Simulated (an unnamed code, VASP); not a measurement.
# Cross-check of Mg3Sb2 between VASP and the unnamed code, part 2 of 2

Wanted: the spread between two codes on one cell, functional and k mesh.  The cell comes out of the VASP series on this material, whose earlier steps may have relaxed, scaled or displaced it; both programs get it as it stands.

VASP 6.6.1 and the unnamed code.

So far. Step 4 (Differences): The walks stopped with 0.00 GPa left in the unnamed code and 0.01 GPa in VASP; each walk ends within a tolerance, so the volume difference is uncertain by about these residues over the bulk modulus, most in soft cells.

## (5) the unnamed code: relaxation of cell and atoms, r2SCAN with rVV10

Level of this step: the unnamed code beside VASP: Kohn-Sham DFT, plane waves, r2SCAN with rVV10 (unnamed code).

The relaxed volume is the usual yardstick between codes: its relative difference is about their pressure difference at one cell divided by the bulk modulus. The cell compared in this pair holds 129.84 Å³, against 123.20 Å³ for the pair before.

The cell comes out of the VASP series on this material, whose earlier steps may have relaxed, scaled or displaced it; both programs get it as it stands.

Input file input.yaml:

```yaml
crystal:
  lattice:
    - [4.5556226332, 0.0, 0.0]
    - [-2.2778113167, 3.9452849304, 0.0]
    - [0.0, 0.0, 7.2238287395]
  atoms:
    - { symbol: Sb, position: [0.6666666667, 0.3333333333, 0.7723363438] }
    - { symbol: Sb, position: [0.3333333333, 0.6666666667, 0.2276636562] }
    - { symbol: Mg, position: [0.6666666667, 0.3333333333, 0.3669536168] }
    - { symbol: Mg, position: [0.3333333333, 0.6666666667, 0.6330463832] }
    - { symbol: Mg, position: [0.0, 0.0, 0.0] }
hamiltonian:
  xc: r2scan
  pseudopotentials: { kind: paw }
  dispersion: rvv10
kpoints:
  mp_grid: { grid: [8, 8, 4] }
scf:
  occupations: { method: methfessel_paxton, width: 0.15 }
relax:
  f_tol: 0.01
  max_steps: 60
  cell: { stress_tol: 0.05 }
output:
  forces: true
  stress: true
```

On the command line:

```console
> dft run input.yaml --threads 4 --pin off --max-ram 9216MiB --backend cpu --events-out ev --progress --plain --runs-dir out
```

Numbers of over 12 decimals in the logs are rounded to 6 here.

Log:

```text
[...]
Crystal: 5 atoms, lattice volume = 129.836 Å³
Basis set: ecut = 500 eV, 3333 PW (Γ), exchange–correlation on 160×160×240 points (64 copies of the dense FFT grid, shifted against one another)
Bands: 36, of which v1, the nominal top of the filled ones, is band 30 counted from 1 (29 counted from 0)
Symmetry: 12 space group operations
[...]
k-points: 35 of 256
[...]
cell:  # Å, volume = 129.5609 Å³
    - [4.553380, 5.770666491590684e-11, 0]
    - [-2.276690, 3.943343, 0]
    - [0, 0, 7.215650]
  atoms:
    - { symbol: Sb, position: [0.666667, 0.333333, 0.772190] }
    - { symbol: Sb, position: [0.333333, 0.666667, 0.227810] }
    - { symbol: Mg, position: [0.666667, 0.333333, 0.366525] }
    - { symbol: Mg, position: [0.333333, 0.666667, 0.633475] }
    - { symbol: Mg, position: [0, 0, 0.0] }
[key lines of the parts left out:]
SCF converged after 5 iterations
Free energy (F): -18774.715629 eV
Fermi energy:    7.632394 eV
P = ⅓ Tr σ = 0.0011 GPa (0.011 kbar)
```

Run time: 23 s. Hardware: 4 threads of Arm Neoverse V1, shared host; peak memory 0.95 GiB; 88 s of CPU time.

## (6) VASP: relaxation of cell and atoms, r2SCAN with rVV10

The same cell, functional, mesh and smearing now go to VASP, with its own data sets and cutoff.

Input file INCAR:

```
SYSTEM = Mg3Sb2
PREC = Accurate
ENCUT = 450
EDIFF = 1E-06
NELM = 100
ISMEAR = 1
SIGMA = 0.15
LREAL = .FALSE.
ALGO = Normal
METAGGA = R2SCAN
LUSE_VDW = .TRUE.
IVDW_NL = 2
BPARAM = 11.95
CPARAM = 0.0093
LASPH = .TRUE.
NBANDS = 14
LORBIT = 11
LWAVE = .FALSE.
LCHARG = .FALSE.
KPAR = 4
IBRION = 2
NSW = 50
ISIF = 3
EDIFFG = -0.004
```

Input file POSCAR:

```
Mg3Sb2
1.0
    4.5556226332      0.0000000000      0.0000000000
   -2.2778113167      3.9452849304      0.0000000000
    0.0000000000      0.0000000000      7.2238287395
Sb Mg
2 3
Direct
    0.6666666667      0.3333333333      0.7723363438
    0.3333333333      0.6666666667      0.2276636562
    0.6666666667      0.3333333333      0.3669536168
    0.3333333333      0.6666666667      0.6330463832
    0.0000000000      0.0000000000      0.0000000000
```

Input file KPOINTS:

```
Automatic mesh
0
Gamma
8 8 4
0 0 0
```

The projector-augmented-wave data sets are Sb and Mg (PBE family, release 64).

On the command line:

```console
> mpirun -np 4 vasp_std
```

Log:

```text
[banner, memory and clock lines left out]
running    4 mpi-ranks, on    1 nodes
[...]
|                                                                             |
|               ----> ADVICE to this user running VASP <----                  |
|                                                                             |
|     You have switched on vdW-DFT.                                           |
|     This routine was written and supplied by Jiri Klimes. We recommend      |
|     that you carefully read and cite the following publications:            |
|       J. Klimes, D.R. Bowler, A. Michelides                                 |
|          J. Phys.: Cond Matt. 22 022201 (2010)                              |
|       J. Klimes, D.R. Bowler, A. Michelides                                 |
|          Phys. Rev. B. 83, 195131 (2011)                                    |
|     and references therein.                                                 |
|                                                                             |

[...]
DAV:  11    -0.655466971981E+02   -0.74475E-05   -0.57854E-06  1214   0.167E-02    0.551E-03
Total rVV10 correction in eV:      0.7113004    34.4104544
Total rVV10 correction in eV:      0.7113004    34.4104544
Total rVV10 correction in eV:      0.7113004    34.4104544
Total rVV10 correction in eV:      0.7113004    34.4104544
DAV:  12    -0.655466993998E+02   -0.22017E-05   -0.30743E-06  1100   0.150E-02    0.600E-03
Total rVV10 correction in eV:      0.7112992    34.4104544
Total rVV10 correction in eV:      0.7112992    34.4104544
Total rVV10 correction in eV:      0.7112992    34.4104544
Total rVV10 correction in eV:      0.7112992    34.4104544
DAV:  13    -0.655466992962E+02    0.10365E-06   -0.10962E-07   610   0.225E-03
Total rVV10 correction in eV:      0.7113030    34.4104544
Total rVV10 correction in eV:      0.7113030    34.4104544
Total rVV10 correction in eV:      0.7113030    34.4104544
Total rVV10 correction in eV:      0.7113030    34.4104544
Total rVV10 correction in eV:      0.7113016    34.4104544
Total rVV10 correction in eV:      0.7113016    34.4104544
Total rVV10 correction in eV:      0.7113016    34.4104544
Total rVV10 correction in eV:      0.7113016    34.4104544
   1 F= -.65546699E+02 E0= -.65546800E+02  d E =-.655467E+02
[...]
reached required accuracy - stopping structural energy minimisation
```

Hardware: 4 MPI ranks of AMD EPYC 7R43 (Zen 3), shared host.

OUTCAR, selected parts (step 6):

```text
  Total       -0.0157822     -0.0157822     -0.0064872      0.0000000      0.0000000      0.0000000
  in kB       -0.1947536     -0.1947536     -0.0800525      0.0000000      0.0000000      0.0000000
  external PRESSURE =      -0.1565199 kB  Pullay stress =       0.0000000 kB

 POSITION                                       TOTAL-FORCE (eV/Angst)
 -----------------------------------------------------------------------------------
      2.27781      1.31509      5.57923         0.000000      0.000000      0.003971
     -0.00000      2.63019      1.64460         0.000000      0.000000     -0.003971
      2.27781      1.31509      2.65081        -0.000000     -0.000000     -0.002789
     -0.00000      2.63019      4.57302         0.000000      0.000000      0.002789
      0.00000      0.00000      0.00000         0.000000      0.000000      0.000000
 -----------------------------------------------------------------------------------
    total drift:                               -0.000000      0.000000     -0.000000

  FREE ENERGIE OF THE ION-ELECTRON SYSTEM (eV)
  ---------------------------------------------------
  free  energy   TOTEN  =       -65.5466992962 eV

  energy  without entropy=      -65.5470008781  energy(sigma->0) =      -65.54679982

[... 2 parts as in an earlier step ...]

[... 2 further parts left out ...]
[key lines of the parts left out:]
E-fermi :   4.4836
```

## (7) Differences

What differs besides the data sets and the points named for the pairs above, as far as they apply: VASP keeps PBE cores, the unnamed code makes them for the functional; the cutoff is 500 eV in the unnamed code and 450 eV in VASP. Total energies have different zeros and are not compared.

Both answers:

```
                                         quantity  unnamed   VASP  difference
                                      volume (Å³)  129.56  129.84     -0.21 %
edge a after relaxation, in the typed setting (Å)   4.553   4.556     -0.05 %
edge c after relaxation, in the typed setting (Å)   7.216   7.224     -0.11 %
```

The walks stopped with 0.00 GPa left in the unnamed code and -0.02 GPa in VASP; each walk ends within a tolerance, so the volume difference is uncertain by about these residues over the bulk modulus, most in soft cells.

## (8) Results

```
difference in volume (relaxation of cell and atoms, PBEsol with D3(BJ)) : -0.30 %
difference in volume (relaxation of cell and atoms, r2SCAN with rVV10)  : -0.21 %
```

The difference in volume is -0.30 % (relaxation of cell and atoms, PBEsol with D3(BJ)), within the 1.2 % picked in this series as the mark of a large difference, as far as the stopping tolerances let one tell. Differences of this kind measure data sets and numerical settings, not the functional's error against experiment.

[Lines on the potential files, build, host, timing and source positions are cut from VASP's logs without a mark.]

[Logs are printed without paths, hosts, clocks, repeated set-up lines and the standing remarks that a program may print on its own settings, such as how far it seeks lower states.]

[Hosts, paths, dates, database ids (printed as entryN), source tags and the programs' standing remarks are cut or masked in the printed files.]
